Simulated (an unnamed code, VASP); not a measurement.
# EuS: VASP beside the unnamed code

Wanted: the spread between two codes on one cell, functional and k mesh. The cell is a member of a volume series, scaled by 1.015 from a relaxed one, so a pressure remains.

Program: the unnamed code. Level of theory: plane waves, with VASP 6.6.1 beside it; single point at PBEsol, single point at PBE and single point at LDA, DFT+U. Results are calculated unless marked as measured.

### Step 1. The starting structure

It takes space group Fm-3m (No. 225, cubic). The conventional cell has a = 5.740 Å, b = 5.740 Å, c = 5.740 Å, α = 90.00°, β = 90.00°, γ = 90.00°. Eu has 6 S at 2.87 Å nearest. S has 6 Eu at 2.87 Å nearest. Farther neighbours and most contacts between anions are not listed.

As a file:

```cif
data_structure
_symmetry_space_group_name_H-M 'Fm-3m'
_symmetry_Int_Tables_number 225
_cell_length_a 5.7400
_cell_length_b 5.7400
_cell_length_c 5.7400
_cell_angle_alpha 90.000
_cell_angle_beta 90.000
_cell_angle_gamma 90.000
_cell_volume 189.11
loop_
_atom_site_label
_atom_site_type_symbol
_atom_site_symmetry_multiplicity
_atom_site_Wyckoff_symbol
_atom_site_fract_x
_atom_site_fract_y
_atom_site_fract_z
_atom_site_occupancy
Eu1 Eu 4 a 0.00000 0.00000 0.00000 1
S1 S 4 b 0.50000 0.00000 0.00000 1
```

### Step 2. VASP: single point, PBEsol

A single point gives forces, pressure and levels at one fixed geometry, so differences don't come from the geometry; what else differs is listed under the comparison.

Lines of VASP's logs that name or quote its potential files are left out.

The input asks for a relaxation, which ended at its first step since no free force or stress exceeded the threshold; so it serves as a single point.

INCAR

```
SYSTEM = EuS
PREC = Accurate
ENCUT = 450
EDIFF = 1E-06
NELM = 150
ISMEAR = 0
SIGMA = 0.05
LREAL = .FALSE.
ALGO = Normal
GGA = PS
NBANDS = 23
ISPIN = 2
MAGMOM = 7 0
LASPH = .TRUE.
LMAXMIX = 6
AMIX = 0.2
BMIX = 1E-04
AMIX_MAG = 0.8
BMIX_MAG = 1E-04
LORBIT = 11
LWAVE = .FALSE.
LCHARG = .FALSE.
KPAR = 4
IBRION = 2
NSW = 30
ISIF = 4
EDIFFG = -0.01
```

POSCAR

```
EuS
1.0
    0.0000000000      2.8699752434      2.8699752434
    2.8699752434      0.0000000000      2.8699752434
    2.8699752434      2.8699752434      0.0000000000
Eu S
1 1
Direct
    0.0000000000      0.0000000000      0.0000000000
    0.5000000000      0.5000000000      0.5000000000
```

KPOINTS

```
Automatic mesh
0
Gamma
10 10 10
0 0 0
```

The projector-augmented-wave data sets are Eu and S (PBE family, release 64).

The run is started by

```console
> mpirun -np 4 vasp_std
```

Numbers of over 12 decimals in the logs are rounded to 6 here.

What it wrote:

```text
[banner, memory and clock lines left out]
running    4 mpi-ranks, on    1 nodes
 distrk:  each k-point on    1 cores,    4 groups
 distr:  one band on    1 cores,    1 groups

 POSCAR found type information on POSCAR EuS
 POSCAR found :  2 types and       2 ions
|                                                                             |
|               ----> ADVICE to this user running VASP <----                  |
|                                                                             |
|     You enforced a specific xc type in the INCAR file but a different       |
|     [... a line on the potential file left out ...]
|     I HOPE YOU KNOW WHAT YOU ARE DOING!                                     |
|                                                                             |

 LDA part: xc-table for (Slater+PW92), standard interpolation
 POSCAR, INCAR and KPOINTS ok, starting setup
 FFT: planning ... GRIDC
 FFT: planning ... GRID_SOFT
 FFT: planning ... GRID
 WAVECAR not read
 entering main loop
       N       E                     dE             d eps       ncg     rms          rms(c)
DAV:   1     0.123005960534E+03    0.12301E+03   -0.79026E+03  6241   0.378E+03
DAV:   2    -0.143507391149E+01   -0.12444E+03   -0.11054E+03  6107   0.355E+02
DAV:   3    -0.160197399856E+02   -0.14585E+02   -0.14273E+02  6205   0.884E+01
DAV:   4    -0.181917473973E+02   -0.21720E+01   -0.21564E+01  8226   0.204E+01
DAV:   5    -0.182531954124E+02   -0.61448E-01   -0.61415E-01  6688   0.513E+00    0.329E+01
DAV:   6    -0.205921707238E+02   -0.23390E+01   -0.94564E-01  5933   0.156E+01    0.205E+01
DAV:   7    -0.205975641078E+02   -0.53934E-02   -0.10702E+00  6473   0.146E+01    0.148E+01
DAV:   8    -0.205841572650E+02    0.13407E-01   -0.15247E-01  6967   0.582E+00    0.119E+01
DAV:   9    -0.206068315804E+02   -0.22674E-01   -0.21768E-01  6743   0.590E+00    0.240E+00
DAV:  10    -0.205854648321E+02    0.21367E-01   -0.14966E-01  6435   0.552E+00    0.936E-01
DAV:  11    -0.205824338451E+02    0.30310E-02   -0.79004E-03  7798   0.972E-01    0.537E-01
DAV:  12    -0.205821585467E+02    0.27530E-03   -0.28060E-03  7124   0.675E-01    0.354E-01
DAV:  13    -0.205821384255E+02    0.20121E-04   -0.23801E-04  7144   0.949E-02    0.229E-01
DAV:  14    -0.205821439481E+02   -0.55225E-05   -0.26858E-05  7854   0.274E-02    0.102E-01
DAV:  15    -0.205821489088E+02   -0.49607E-05   -0.63073E-05  6087   0.115E-01    0.765E-02
DAV:  16    -0.205821510647E+02   -0.21559E-05   -0.42673E-06  6127   0.229E-02    0.370E-02
DAV:  17    -0.205821469432E+02    0.41215E-05   -0.25264E-05  5829   0.781E-02    0.115E-02
DAV:  18    -0.205821467400E+02    0.20318E-06   -0.87648E-07  4225   0.108E-02
   1 F= -.20582147E+02 E0= -.20581535E+02  d E =-.205821E+02  mag=     6.9330
 curvature:   0.00 expect dE= 0.000E+00 dE for cont linesearch  0.000E+00
 trial: gam= 0.00000 g(F)=  0.120E-60 g(S)=  0.650E-33 ort = 0.000E+00 (trialstep = 0.100E+01)
 search vector abs. value=  0.100E-09
 reached required accuracy - stopping structural energy minimisation
```

Hardware: 4 MPI ranks of Intel Xeon Platinum 8259CL at 2.50GHz (Skylake/Cascade Lake), shared host.

Parts of OUTCAR (step 2):

```text
ion  position               nearest neighbor table
   1  0.000  0.000  0.000-   2 2.87   2 2.87   2 2.87   2 2.87   2 2.87   2 2.87
   2  0.500  0.500  0.500-   1 2.87   1 2.87   1 2.87   1 2.87   1 2.87   1 2.87

  LATTYP: Found a face centered cubic cell.
 ALAT       =     5.7399504868

 Subroutine GETGRP returns: Found 48 space group operations
 (whereof 48 operations were pure point group operations)

The static configuration has the point symmetry O_h .

 Found     47 irreducible k-points:

   k-points           NKPTS =     47   k-points in BZ     NKDIM =     47   number of bands    NBANDS=     23

   dimension x,y,z NGX =    28 NGY =   28 NGZ =   28
   dimension x,y,z NGXF=    56 NGYF=   56 NGZF=   56

   ENCUT  =  450.0 eV  33.07 Ry    5.75 a.u.   7.02  7.02  7.02*2*pi/ulx,y,z

   NELECT =      23.0000    total number of electrons

 k-points in reciprocal lattice and weights: Automatic mesh
   0.00000000  0.00000000  0.00000000       0.001
   0.10000000  0.00000000  0.00000000       0.008
   0.20000000  0.00000000  0.00000000       0.008
   0.30000000  0.00000000  0.00000000       0.008
   0.40000000  0.00000000  0.00000000       0.008
   0.50000000  0.00000000  0.00000000       0.004
   0.10000000  0.10000000  0.00000000       0.006
   0.20000000  0.10000000  0.00000000       0.024
   0.30000000  0.10000000  0.00000000       0.024
[...]
-0.30000000  0.40000000  0.20000000       0.024
  -0.30000000  0.50000000  0.20000000       0.012

 average (electrostatic) potential at core
       1 -37.8886       2 -87.1805

 E-fermi :   4.7857

 spin component 1
 k-point     1 :       0.0000    0.0000    0.0000
  band No.  band energies     occupation
    ...
      8       2.0105      1.00000
      9       4.3441      1.00000
     10       4.5482      1.00000
     11       4.5482      1.00000
     12       4.5482      1.00000
     13       4.9764      0.00000
     14       4.9764      0.00000
     15       4.9764      0.00000
     16       5.7344      0.00000
     17       5.7344      0.00000
    ...

 k-point     2 :       0.1000    0.0000    0.0000
  band No.  band energies     occupation
    ...
      9       4.3309      1.00000
     10       4.5180      1.00000
     11       4.5180      1.00000
     12       4.5486      1.00000
     13       4.7697      0.67461
     14       4.8194      0.16982
     15       4.8194      0.16982
     16       5.8963      0.00000
     17       5.9709      0.00000
     18       5.9709      0.00000
    ...

 k-point     3 :       0.2000    0.0000    0.0000
  band No.  band energies     occupation
    ...
     11       4.4620      1.00000
     12       4.5501      1.00000
     13       4.6070      1.00000
     14       4.6379      0.99999
     15       4.6379      0.99999
     16       6.1543      0.00000
     17       6.5377      0.00000
     18       6.5377      0.00000
     19       7.9639      0.00000
     20       8.3061      0.00000
    ...

 k-point     4 :       0.3000    0.0000    0.0000
  band No.  band energies     occupation
    ...
     11       4.4156      1.00000
     12       4.5420      1.00000
     13       4.5420      1.00000
     14       4.5502      1.00000
     15       4.5518      1.00000
     16       6.5852      0.00000
     17       7.3458      0.00000
     18       7.3458      0.00000
     19       9.0197      0.00000
     20       9.6867      0.00000
    ...

 k-point     5 :       0.4000    0.0000    0.0000
  band No.  band energies     occupation
    ...
     11       4.3883      1.00000
     12       4.4997      1.00000
     13       4.4997      1.00000
     14       4.5374      1.00000
     15       4.5532      1.00000
     16       7.2587      0.00000
     17       8.2507      0.00000
     18       8.2507      0.00000
     19       9.0693      0.00000
     20      11.0643      0.00000
    ...

 k-point     6 :       0.5000    0.0000    0.0000
  band No.  band energies     occupation
    ...
     11       4.3796      1.00000
     12       4.4880      1.00000
     13       4.4880      1.00000
     14       4.5373      1.00000
     15       4.5538      1.00000
     16       8.0163      0.00000
     17       8.3666      0.00000
     18       8.7502      0.00000
     19       8.7502      0.00000
     20      11.9201      0.00000
    ...

  Total       -0.2797970     -0.2797970     -0.2797970     -0.0000000     -0.0000000     -0.0000000
  in kB       -9.4817643     -9.4817643     -9.4817643     -0.0000000     -0.0000000     -0.0000000
  external PRESSURE =      -9.4817643 kB  Pullay stress =       0.0000000 kB

  energy-cutoff  :      450.00
  volume of cell :       47.28
      direct lattice vectors                 reciprocal lattice vectors
     0.000000000  2.869975243  2.869975243    -0.174217531  0.174217531  0.174217531
     2.869975243  0.000000000  2.869975243     0.174217531 -0.174217531  0.174217531
     2.869975243  2.869975243  0.000000000     0.174217531  0.174217531 -0.174217531

 POSITION                                       TOTAL-FORCE (eV/Angst)
 -----------------------------------------------------------------------------------
      0.00000      0.00000      0.00000         0.000000      0.000000      0.000000
      2.86998      2.86998      2.86998        -0.000000      0.000000     -0.000000
 -----------------------------------------------------------------------------------
    total drift:                               -0.000000      0.000000      0.000000

  FREE ENERGIE OF THE ION-ELECTRON SYSTEM (eV)
  ---------------------------------------------------
  free  energy   TOTEN  =       -20.5821467400 eV

  energy  without entropy=      -20.5809235324  energy(sigma->0) =      -20.58153514

 reached required accuracy - stopping structural energy minimisation

 total charge
# of ion       s       p       d       f       tot
--------------------------------------------------
    1        2.028   5.728   0.395   6.590  14.741
    2        1.313   2.434   0.000   0.000   3.746
--------------------------------------------------
tot          3.341   8.162   0.395   6.590  18.487

 magnetization (x)
# of ion       s       p       d       f       tot
--------------------------------------------------
    1       -0.011  -0.098   0.110   6.547   6.547
    2       -0.008  -0.071   0.000   0.000  -0.079
--------------------------------------------------
tot         -0.020  -0.169   0.110   6.547   6.468

[... 6 further parts left out ...]
```

Without U or exact exchange the f electrons of Eu come out too delocalised, which can shrink the cell and pin f bands at the Fermi level. The PAW data sets were made with PBE, which is usual practice but a small mismatch for other functionals. The run keeps the 48 symmetry operations of its start, so it cannot find a distortion of lower symmetry.

### Step 3. The unnamed code: single point, PBEsol

The unnamed code runs on its default PAW (the set named soft_2) files.

The same cell, functional, mesh and smearing now go to the unnamed code, which takes its cutoff from its data sets.

input.yaml

```yaml
crystal:
  lattice:
    - [0.0, 2.86997524, 2.86997524]
    - [2.86997524, 0.0, 2.86997524]
    - [2.86997524, 2.86997524, 0.0]
  atoms:
    - { symbol: Eu, position: [0.0, 0.0, 0.0], spin: 7.0 }
    - { symbol: S, position: [0.5, 0.5, 0.5] }
hamiltonian:
  xc: pbesol
  pseudopotentials: { kind: paw }
magnetization:
  spin_polarized: true
kpoints:
  mp_grid: { grid: [10, 10, 10] }
scf:
  occupations: { method: gaussian, width: 0.05 }
  n_extra_bands: 9
output:
  forces: true
  stress: true
  eigenvalues: true
```

The run is started by

```console
> dft run input.yaml --threads 2 --pin off --max-ram 4608MiB --backend cpu --events-out ev --progress --plain --runs-dir out
```

What it wrote:

```text
scf.n_extra_bands = 9 over 12 filled bands (N_el = 23.0): the run solves 21 bands
Engine: dft, aarch64-unknown-linux-gnu
Pseudopotentials: kind: paw
Pseudopotential: Eu, paw, valence charge 17, recommended cutoff 420 eV (normal), Eu.paw
Pseudopotential: S, paw, valence charge 6, recommended cutoff 420 eV (normal), S.paw
Functional definition: PBEsol
  exchange = pbesol_x
  correlation = pbesol_c
Crystal: 2 atoms, lattice volume = 47.279 Å³
Basis set: ecut = 420 eV, 941 PW (Γ), exchange–correlation on 60×60×60 points (8 copies of the dense FFT grid, shifted against one another)
Bands: 21, of which v1, the nominal top of the filled ones, is band 12 counted from 1 (11 counted from 0)
Symmetry: 48 space group operations
Space group: Fm-3m (ITA 225), of the structure as read, at distance tolerance 3.6e-5 Å
Magnetic group: BNS 225.116 (UNI 1618), of the structure as read, at distance tolerance 3.6e-5 Å
k-points: 47 of 1000
Non-local potential: Eu, projectors of the file, l = 0: 3, l = 1: 2, l = 2: 2, l = 3: 3
Non-local potential: S, projectors of the file, l = 0: 2, l = 1: 2, l = 2: 2
PAW form: soft (Blöchl's): semilocal exchange-correlation on the pseudo side does not see the compensation charge
PAW frozen core: Eu, regenerated for the run's functional, and the local potential with it (the file was generated under x = pbe(κ = 0.804, μ = 0.219515), c = pbe(β = 0.066725))
PAW frozen core: S, regenerated for the run's functional, and the local potential with it (the file was generated under x = pbe(κ = 0.804, μ = 0.219515), c = pbe(β = 0.066725))
PAW one-centre angular grid: Eu, 590 points (default); XC on 64 Gauss nodes
PAW one-centre angular grid: S, 110 points (default); XC on 64 Gauss nodes
Initial density: superposition of atomic densities (chi_scale 0.1, normalization cell)
Starting moments: Σ|m| = 7 μB on 1 of 2 sites
Initial wavefunctions: pseudopotential atomic-orbital guess
Functional: x = pbesol(κ = 0.804, μ = 0.123457), c = pbesol(β = 0.046)
iter 1 solved again at ethr=2.66e-3 eV; its pass at ethr=3.10e-3 eV (dr2=6.11e-1 eV) is discarded
SCF iter   1: F=—  HF=-9553.206614 eV  |F-HF|=—  |Δ(HF+E_count)|=         —  Δρ=3.34e-2 (↑3.34e-2 ↓2.31e-2)  dr2=6.05e-1  dr2_m=2.62e-1  M=6.802 μB ∫|m|=6.894 μB  β_m=0.30  ethr=2.66e-3  ⟨swp⟩=1.0  Hψ=12426  notcnv=0
Mixer restart at iter 1: flushing history
preconditioner: auto → Kerker (q_TF=auto, 2.420 Å⁻¹)  [metal: Δε(μ)=0.021 eV  Ē_g=12.443 eV  σ=0.050 eV  W_gap=0.22  n_scr=14 (ndim 8)  ℏωp=24.7 eV  f_vac=0.000  D(μ)=2.94/eV (n_scr^D=26)]
spin=Collinear: Kerker preconditioning applied to the charge; magnetization (m = ρ↑ − ρ↓) channel mixes plain (no charge-response kernel on spin).
SCF iter   2: F=—  HF=-9553.362097 eV  |F-HF|=—  |Δ(HF+E_count)|=   1.55e-1  Δρ=2.31e-2 (↑2.31e-2 ↓1.67e-2)  dr2=3.24e-1  dr2_m=1.25e-1  M=6.802 μB ∫|m|=6.903 μB  β_m=0.57  ethr=2.63e-3  ⟨swp⟩=2.4  Hψ=3090  notcnv=0
SCF iter   3: F=—  HF=-9553.672674 eV  |F-HF|=—  |Δ(HF+E_count)|=   3.11e-1  Δρ=1.36e-2 (↑1.36e-2 ↓3.89e-3)  dr2=9.08e-2  dr2_m=2.22e-2  M=6.830 μB ∫|m|=6.958 μB  β_m=0.65  ethr=1.41e-3  ⟨swp⟩=2.6  Hψ=3919  notcnv=0  defer=62
SCF iter   4: F=—  HF=-9553.794078 eV  |F-HF|=—  |Δ(HF+E_count)|=         —  Δρ=5.84e-3 (↑5.84e-3 ↓2.37e-3)  dr2=3.30e-2  dr2_m=2.39e-3  M=6.878 μB ∫|m|=7.005 μB  β_m=0.65  ethr=3.95e-4  ⟨swp⟩=2.8  Hψ=4314  notcnv=0  defer=81
Mixer restart at iter 4: flushing history
SCF iter   5: F=—  HF=-9553.820199 eV  |F-HF|=—  |Δ(HF+E_count)|=   2.61e-2  Δρ=4.12e-3 (↑4.12e-3 ↓1.66e-3)  dr2=1.91e-2  dr2_m=1.11e-3  M=6.905 μB ∫|m|=7.032 μB  β_m=0.60  ethr=1.44e-4  ⟨swp⟩=3.0  Hψ=3984  notcnv=0  defer=80
SCF iter   6: F=—  HF=-9553.838630 eV  |F-HF|=—  |Δ(HF+E_count)|=   1.84e-2  Δρ=8.16e-4 (↑8.16e-4 ↓7.78e-4)  dr2=1.94e-3  dr2_m=5.97e-6  M=6.934 μB ∫|m|=7.064 μB  β_m=0.88  ethr=8.30e-5  ⟨swp⟩=2.9  Hψ=4306  notcnv=0  defer=80
SCF iter   7: F=—  HF=-9553.839037 eV  |F-HF|=—  |Δ(HF+E_count)|=   4.07e-4  Δρ=7.62e-4 (↑7.62e-4 ↓2.94e-4)  dr2=5.35e-4  dr2_m=5.75e-5  M=6.934 μB ∫|m|=7.067 μB  β_m=0.75  ethr=8.43e-6  ⟨swp⟩=2.5  Hψ=3598  notcnv=0  defer=80
SCF iter   8: F=—  HF=-9553.838825 eV  |F-HF|=—  |Δ(HF+E_count)|=   2.12e-4  Δρ=4.47e-4 (↑4.47e-4 ↓1.78e-4)  dr2=1.51e-4  dr2_m=1.63e-5  M=6.934 μB ∫|m|=7.066 μB  β_m=0.87  ethr=2.33e-6  ⟨swp⟩=2.0  Hψ=3628  notcnv=0  defer=80
SCF iter   9: F=—  HF=-9553.838890 eV  |F-HF|=—  |Δ(HF+E_count)|=   6.56e-5  Δρ=8.90e-5 (↑8.90e-5 ↓6.06e-5)  dr2=8.34e-6  dr2_m=8.00e-7  M=6.934 μB ∫|m|=7.066 μB  β_m=0.94  ethr=6.58e-7  ⟨swp⟩=2.2  Hψ=3094  notcnv=0  defer=80
SCF iter  10: F=—  HF=-9553.839954 eV  |F-HF|=—  |Δ(HF+E_count)|=   1.06e-3  Δρ=3.96e-5 (↑3.96e-5 ↓1.23e-5)  dr2=6.80e-7  dr2_m=1.72e-7  M=6.934 μB ∫|m|=7.067 μB  β_m=0.97  ethr=3.63e-8  ⟨swp⟩=2.5  Hψ=2904  notcnv=0  defer=80
SCF iter  11: F=—  HF=-9553.839955 eV  |F-HF|=—  |Δ(HF+E_count)|=   1.02e-6  Δρ=6.11e-6 (↑6.11e-6 ↓3.35e-6)  dr2=1.52e-8  dr2_m=5.86e-9  M=6.934 μB ∫|m|=7.067 μB  β_m=0.98  ethr=2.95e-9  ⟨swp⟩=2.0  Hψ=3057  notcnv=0  defer=80
SCF iter  12: F=-9553.839955 eV  HF=-9553.839955 eV  |F-HF|=4.64e-10  |Δ(HF+E_count)|=   3.34e-8  Δρ=1.95e-6 (↑1.95e-6 ↓7.29e-7)  dr2=1.28e-9  dr2_m=5.98e-10  M=6.934 μB ∫|m|=7.067 μB  ethr=6.61e-11  ⟨swp⟩=5.6  Hψ=7932  notcnv=0
SCF 1 converged in 12 iterations: F = -9553.839955 eV  dr2 = 1.28e-9
  greatest PAW one-centre occupation: 1.000 electrons in one spin orbital (limit 2), on the Eu atom at site 0 (counted from 0), in its partial waves of l = 0
SCF converged after 12 iterations
Magnetization: 6.9339 μB (14.9670 up, 8.0330 down)
Absolute magnetization: 7.0666 μB (∫|ρ↑−ρ↓|, with the PAW one-centre terms)
Spin contamination: 0.0148 ħ² per cell (⟨S²⟩ above its minimum at these occupations)
Per-site moments (μB) at R_I (Å): [(6.666655, 1.1838647865), (-0.058224, 1.1838647865)]
Free energy (F): -9553.839955 eV
Harris-Foulkes:  -9553.839955 eV  (|F-HF|=4.64e-10)
Internal energy: -9553.838814 eV  (E = F + TS)
E sigma→0 (E₀):  -9553.839384 eV
Entropy (-TS):   -0.001140 eV (-0.570 meV/atom)
Fermi energy:    11.522426 eV
--- Per-component energies (eV) ---
  E_band       = 20.465409
  E_kinetic    = 465.313093
  E_local      = -2026.408602  (includes V_loc(G=0)·N_el)
  E_nonlocal   = 496.361449
  E_hartree    = 801.651734
  E_xc         = -275.936587
  E_vxc        = -294.796019  (∫ρ·V_xc dr)
  E_paw        = -6867.562805  (= ΣΔE_a)
  E_vpaw       = -223.309855  (= ΣTr[D̂ρ^β])
  E_aug_tail   = 0.000002  (compensation charges beyond the density's cutoff)
  E_ewald      = -2147.905878
  E_core_change = 0.648780  (= ΣΔE_core)
  E_smearing   = -0.001140  (= −TS)
  E_closure    = -0.000000  (closes the sum)
  Σ components = -9553.839955   (vs F -9553.839955, Δ=0.00e0)
--- Forces (eV/Å), atoms counted from 1 ---
  atom   1  Eu    -0.00000000     0.00000000     0.00000000
  atom   2  S      0.00000000    -0.00000000    -0.00000000
  max |Σ_I F_I| component: 3.09e-30 eV/Å
--- Stress (GPa, compression-positive) ---
       -0.398434       0.000000      -0.000000
        0.000000      -0.398434      -0.000000
       -0.000000       0.000000      -0.398434
  P = ⅓ Tr σ = -0.3984 GPa (-3.984 kbar)
--- Band table (eV; the first three rows and the last of 94) ---
  k-point 0 ↑: bands = [... 8 lower, 11.0784, 11.2797, 11.2797, 11.2797, 11.7130, 11.7130, 11.7130, 12.5221, ... 5 higher]
  k-point 1 ↑: bands = [... 8 lower, 11.0670, 11.2510, 11.2510, 11.2803, 11.5089, 11.5575, 11.5575, 12.6800, ... 5 higher]
  k-point 2 ↑: bands = [... 8 lower, 11.0427, 11.1961, 11.1961, 11.2817, 11.3429, 11.3737, 11.3737, 12.9354, ... 5 higher]
  k-point 46 ↓: bands = [... 8 lower, 12.9563, 14.5044, 15.6991, 15.7087, 15.7321, 15.7448, 15.9036, 16.1565, ... 5 higher]
```

Run time: 8.4 s. Hardware: 2 threads of Arm Neoverse N1, shared host; peak memory 0.4 GiB; 15 s of CPU time.

In the SCF lines HF is the Harris–Foulkes energy and dr2 the Hartree energy of the density residual, in eV; the loop may stop once dr2 is under the threshold and the program's other checks hold. Hψ counts applications of the Hamiltonian.

The run ends at a pressure of -0.40 GPa.

### Step 4. Differences

Known differences besides the PAW data sets themselves: the cutoff is 420 eV in the unnamed code and 450 eV in VASP; the unnamed code makes its cores anew for this functional, VASP keeps those of its PBE data sets; site moments are counted in spheres of each program's own size. Total energies have different zeros and are not compared.

Compared:

| quantity | unnamed code | VASP | difference |
| --- | --- | --- | --- |
| pressure (GPa) | -0.40 | -0.95 | +0.55 |
| total moment (μB) | 6.93 | 6.93 | 0.00 |
| moment on Eu1 (μB) | 6.67 | 6.55 | +0.12 |
| moment on S2 (μB) | -0.06 | -0.08 | +0.02 |

The unnamed code's pressure holds a Pulay correction of 0.06 GPa; VASP's holds none.

### Step 5. Looking for the cause

An all-electron run, which needs no data sets, serves as referee.

| run | difference in moment on Eu1 (μB) |
| --- | --- |
| as above | 0.12 |
| unnamed code's all-electron LAPW method | 0.29 |

The further unnamed-code run took 52 s on 2 threads of Arm Neoverse N1, shared host.

(Part 1 of 2 ends here.)

[Lines on the potential files, build, host, timing and source positions are cut from VASP's logs without a mark.]

[Logs are printed without paths, hosts, clocks, repeated set-up lines and the standing remarks that a program may print on its own settings, such as how far it seeks lower states.]

[Hosts, paths, dates, database ids (printed as entryN), source tags and the programs' standing remarks are cut or masked in the printed files.]
